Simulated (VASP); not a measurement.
# LiHPd (P4/mmm) in VASP: notebook, part 2 of 2

VASP 6.6.1. The steps go on from the part before.

### 5 Single point, r2SCAN

Contents of POSCAR:

```
LiHPd
1.0
    2.7794667000      0.0000000000      0.0000000000
    0.0000000000      2.7794667000      0.0000000000
    0.0000000000      0.0000000000      3.9043154300
Li H Pd
1 1 1
Direct
    0.5000000000      0.5000000000      0.5000000000
    0.5000000000      0.5000000000      0.0000000000
    0.0000000000      0.0000000000      0.0000000000
```

Contents of INCAR.step1:

```
PREC     = Accurate       # precision mode
ENCUT    = 830            # plane-wave cutoff, eV
ISMEAR   = 0              # smearing method
SIGMA    = 0.1            # smearing width, eV
LREAL    = F              # projectors in reciprocal space
LASPH    = T              # aspherical terms in the spheres
NELM     = 120            # most SCF steps
NBANDS   = 18             # bands
GGA      = PE             # functional
ALGO     = Normal         # electronic algorithm
EDIFF    = 1E-5           # SCF threshold, eV
LWAVE    = T              # write WAVECAR
LCHARG   = F              # write CHGCAR
GGA_COMPAT= F
```

Contents of INCAR.step2:

```
PREC     = Accurate       # precision mode
ENCUT    = 830            # plane-wave cutoff, eV
EDIFF    = 1E-6           # SCF threshold, eV
ISMEAR   = 0              # smearing method
SIGMA    = 0.1            # smearing width, eV
LREAL    = F              # projectors in reciprocal space
LASPH    = T              # aspherical terms in the spheres
NELM     = 120            # most SCF steps
ALGO     = Normal         # electronic algorithm
ISIF     = 2              # what is computed and relaxed
LWAVE    = F              # write WAVECAR
LCHARG   = F              # write CHGCAR
METAGGA  = R2SCAN         # meta-GGA
LMIXTAU  = T            
NBANDS   = 18             # bands
ISTART   = 1            
GGA_COMPAT= F
```

Contents of KPOINTS:

```
regular mesh
0
Gamma
  12 12 10
```

Launch:

```bash
$ cat potpaw_PBE.64/Li_sv/POTCAR potpaw_PBE.64/H/POTCAR potpaw_PBE.64/Pd_sv_GW/POTCAR > POTCAR
$ cp INCAR.step1 INCAR
$ mpirun -np 1 vasp_std > vasp.out
$ cp INCAR.step2 INCAR
$ mpirun -np 1 vasp_std > vasp.out
```

Run time: 5.2 min. Hardware: 1 thread of Intel Xeon 6975P-C (Granite Rapids), shared host; peak memory 0.38 GiB.

Results (log left out):

```
Free energy            : -28.5600 eV
Pressure               : -0.6 GPa
Band gap on the k mesh : zero (bands 11 and 12 overlap by 6.31 eV)
```

Stress tensor (GPa, compression positive):
```
-0.74  0.00  0.00
 0.00 -0.74  0.00
 0.00  0.00 -0.31
```

Levels at points of the mesh, in eV from the Fermi level:
| k point | band 8 | band 9 | band 10 | band 11 | band 12 | band 13 | band 14 | band 15 |
| --- | --- | --- | --- | --- | --- | --- | --- | --- |
| (0.00, 0.00, 0.00) | -4.62 | -2.25 | -2.25 | -1.77 | 1.53 | 5.68 | 10.89 | 10.89 |
| (0.50, 0.00, 0.00) | -4.46 | -3.91 | -3.20 | -2.06 | 1.09 | 6.91 | 8.08 | 9.20 |
| (0.50, 0.50, 0.00) | -3.73 | -2.91 | -0.68 | 1.74 | 1.74 | 4.65 | 6.56 | 8.43 |
| (0.00, 0.00, 0.50) | -2.69 | -2.50 | -2.39 | -2.39 | -1.77 | 10.65 | 13.41 | 13.99 |
| (0.50, 0.00, 0.50) | -4.76 | -3.17 | -2.22 | -2.14 | -0.10 | 3.37 | 7.26 | 11.81 |
| (0.50, 0.50, 0.50) | -4.27 | -2.10 | -0.68 | 4.44 | 4.53 | 4.53 | 5.97 | 6.90 |

Caveat: the PAW data sets were made with another functional, which shifts forces and pressure a little.

### 6 Single point, r2SCAN

POSCAR is that of step 5.

Contents of INCAR.step1:

```
SYSTEM = LiHPd
ALGO = Normal
EDIFF = 1E-5
ENCUT = 830
GGA = PE
GGA_COMPAT = .False.
ISMEAR = 0
LASPH = .True.
LCHARG = .False.
LREAL = .False.
LWAVE = .True.
NBANDS = 18
NELM = 120
PREC = Accurate
SIGMA = 0.1
```

Contents of INCAR.step2:

```
SYSTEM = LiHPd
ALGO = Normal
EDIFF = 1E-6
ENCUT = 830
GGA_COMPAT = .False.
ISIF = 2
ISMEAR = 0
ISTART = 1
LASPH = .True.
LCHARG = .False.
LMIXTAU = .True.
LREAL = .False.
LWAVE = .False.
METAGGA = R2SCAN
NBANDS = 18
NELM = 120
PREC = Accurate
SIGMA = 0.1
```

Contents of KPOINTS:

```
k-points
0
Gamma
  10 10 8
  0 0 0
```

Potentials or basis: VASP PAW PBE potentials, release 64 (Li_sv, H, Pd_sv_GW).

Launch:

```bash
$ cat potpaw_PBE.64/Li_sv/POTCAR potpaw_PBE.64/H/POTCAR potpaw_PBE.64/Pd_sv_GW/POTCAR > POTCAR
$ cp INCAR.step1 INCAR
$ mpirun -np 1 vasp_std > vasp.out
$ cp INCAR.step2 INCAR
$ mpirun -np 1 vasp_std > vasp.out
```

OUTCAR:

```text
SYSTEM = LiHPd
   EDIFF = 1E-6
   ENCUT = 830
   ISIF = 2
   ISMEAR = 0
   ISTART = 1
   LASPH = .True.
   LREAL = .False.
   METAGGA = R2SCAN
   NELM = 120
   PREC = Accurate

 ion  position               nearest neighbor table
   1  0.500  0.500  0.500-
   2  0.500  0.500  0.000-
   3  0.000  0.000  0.000-

  LATTYP: Found a simple tetragonal cell.
 ALAT       =     2.7794667000
[... 696 lines left out ...]
 [... further k-points ...]

------------------------ aborting loop because EDIFF is reached ----------------------------------------

  FORCE on cell =-STRESS in cart. coord.  units (eV):
  Direction    XX          YY          ZZ          XY          YZ          ZX
  --------------------------------------------------------------------------------------
  -------------------------------------------------------------------------------------
  Total       -0.1838687     -0.1838687     -0.0188891      0.0000000      0.0000000      0.0000000
  in kB       -9.7667580     -9.7667580     -1.0033522      0.0000000      0.0000000      0.0000000
  external PRESSURE =      -6.8456228 kB  Pullay stress =       0.0000000 kB

 VOLUME and BASIS-vectors are now :
 -----------------------------------------------------------------------------
  energy-cutoff  :      830.00
  volume of cell :       30.16
      direct lattice vectors                 reciprocal lattice vectors
     2.779466700  0.000000000  0.000000000     0.359781249  0.000000000  0.000000000
     0.000000000  2.779466700  0.000000000     0.000000000  0.359781249  0.000000000
     0.000000000  0.000000000  3.904315430     0.000000000  0.000000000  0.256126847

 POSITION                                       TOTAL-FORCE (eV/Angst)
 -----------------------------------------------------------------------------------
      1.38973      1.38973      1.95216         0.000000      0.000000      0.000000
      1.38973      1.38973      0.00000         0.000000      0.000000      0.000000
      0.00000      0.00000      0.00000         0.000000      0.000000      0.000000
 -----------------------------------------------------------------------------------
    total drift:                               -0.000000      0.000000     -0.000000

  FREE ENERGIE OF THE ION-ELECTRON SYSTEM (eV)
  ---------------------------------------------------
  free  energy   TOTEN  =       -28.5574734792 eV

  energy  without entropy=      -28.5554390060  energy(sigma->0) =      -28.55645624
```

It took 3.9 min on 1 thread of Intel Xeon Platinum 8488C (Sapphire Rapids), shared host; peak memory 0.3 GiB.

Results:

| Property | Result |
| --- | --- |
| Free energy | -28.5575 eV |
| Pressure | -0.7 GPa |
| Band gap on the k mesh | zero (bands 11 and 12 overlap by 6.21 eV) |

Stress tensor (GPa, compression positive):
```
-0.98  0.00  0.00
 0.00 -0.98  0.00
 0.00  0.00 -0.10
```

Levels at points of the mesh, in eV from the Fermi level:
```
           k point  band 9  band 10  band 11  band 12  band 13  band 14
(0.00, 0.00, 0.00)   -2.28    -2.28    -1.81     1.52     5.65    10.87
(0.50, 0.00, 0.00)   -3.93    -3.23    -2.08     1.06     6.90     8.07
(0.50, 0.50, 0.00)   -2.93    -0.71     1.72     1.72     4.62     6.54
(0.00, 0.00, 0.50)   -2.51    -2.41    -2.41    -1.80    10.62    13.39
(0.50, 0.00, 0.50)   -3.21    -2.24    -2.17    -0.11     3.34     7.24
(0.50, 0.50, 0.50)   -2.12    -0.71     4.40     4.51     4.51     5.96
```

Caveat: the PAW data sets were made with another functional, which shifts forces and pressure a little.

### 7 The runs side by side

| k mesh | gap on the mesh (eV) | pressure (GPa) |
| --- | --- | --- |
| 6 × 6 × 4 | none | -1.2 |
| 6 × 6 × 6 | none | -1.1 |
| 8 × 8 × 6 | none | -0.6 |
| 12 × 12 × 10 | none | -0.6 |
| 10 × 10 × 8 | none | -0.7 |

Alike in all rows: task single point; level r2SCAN; potentials or basis VASP PAW PBE potentials, release 64 (Li_sv, H, Pd_sv_GW); no spin polarisation; cell as given; cutoff (eV) 830; smearing gaussian 0.1 eV.

Caveats: some runs use coarse meshes; the PAW data sets were made with another functional, which shifts forces and pressure a little.

Total energies depend on the potentials used, so only differences within one code and one set of settings carry meaning.
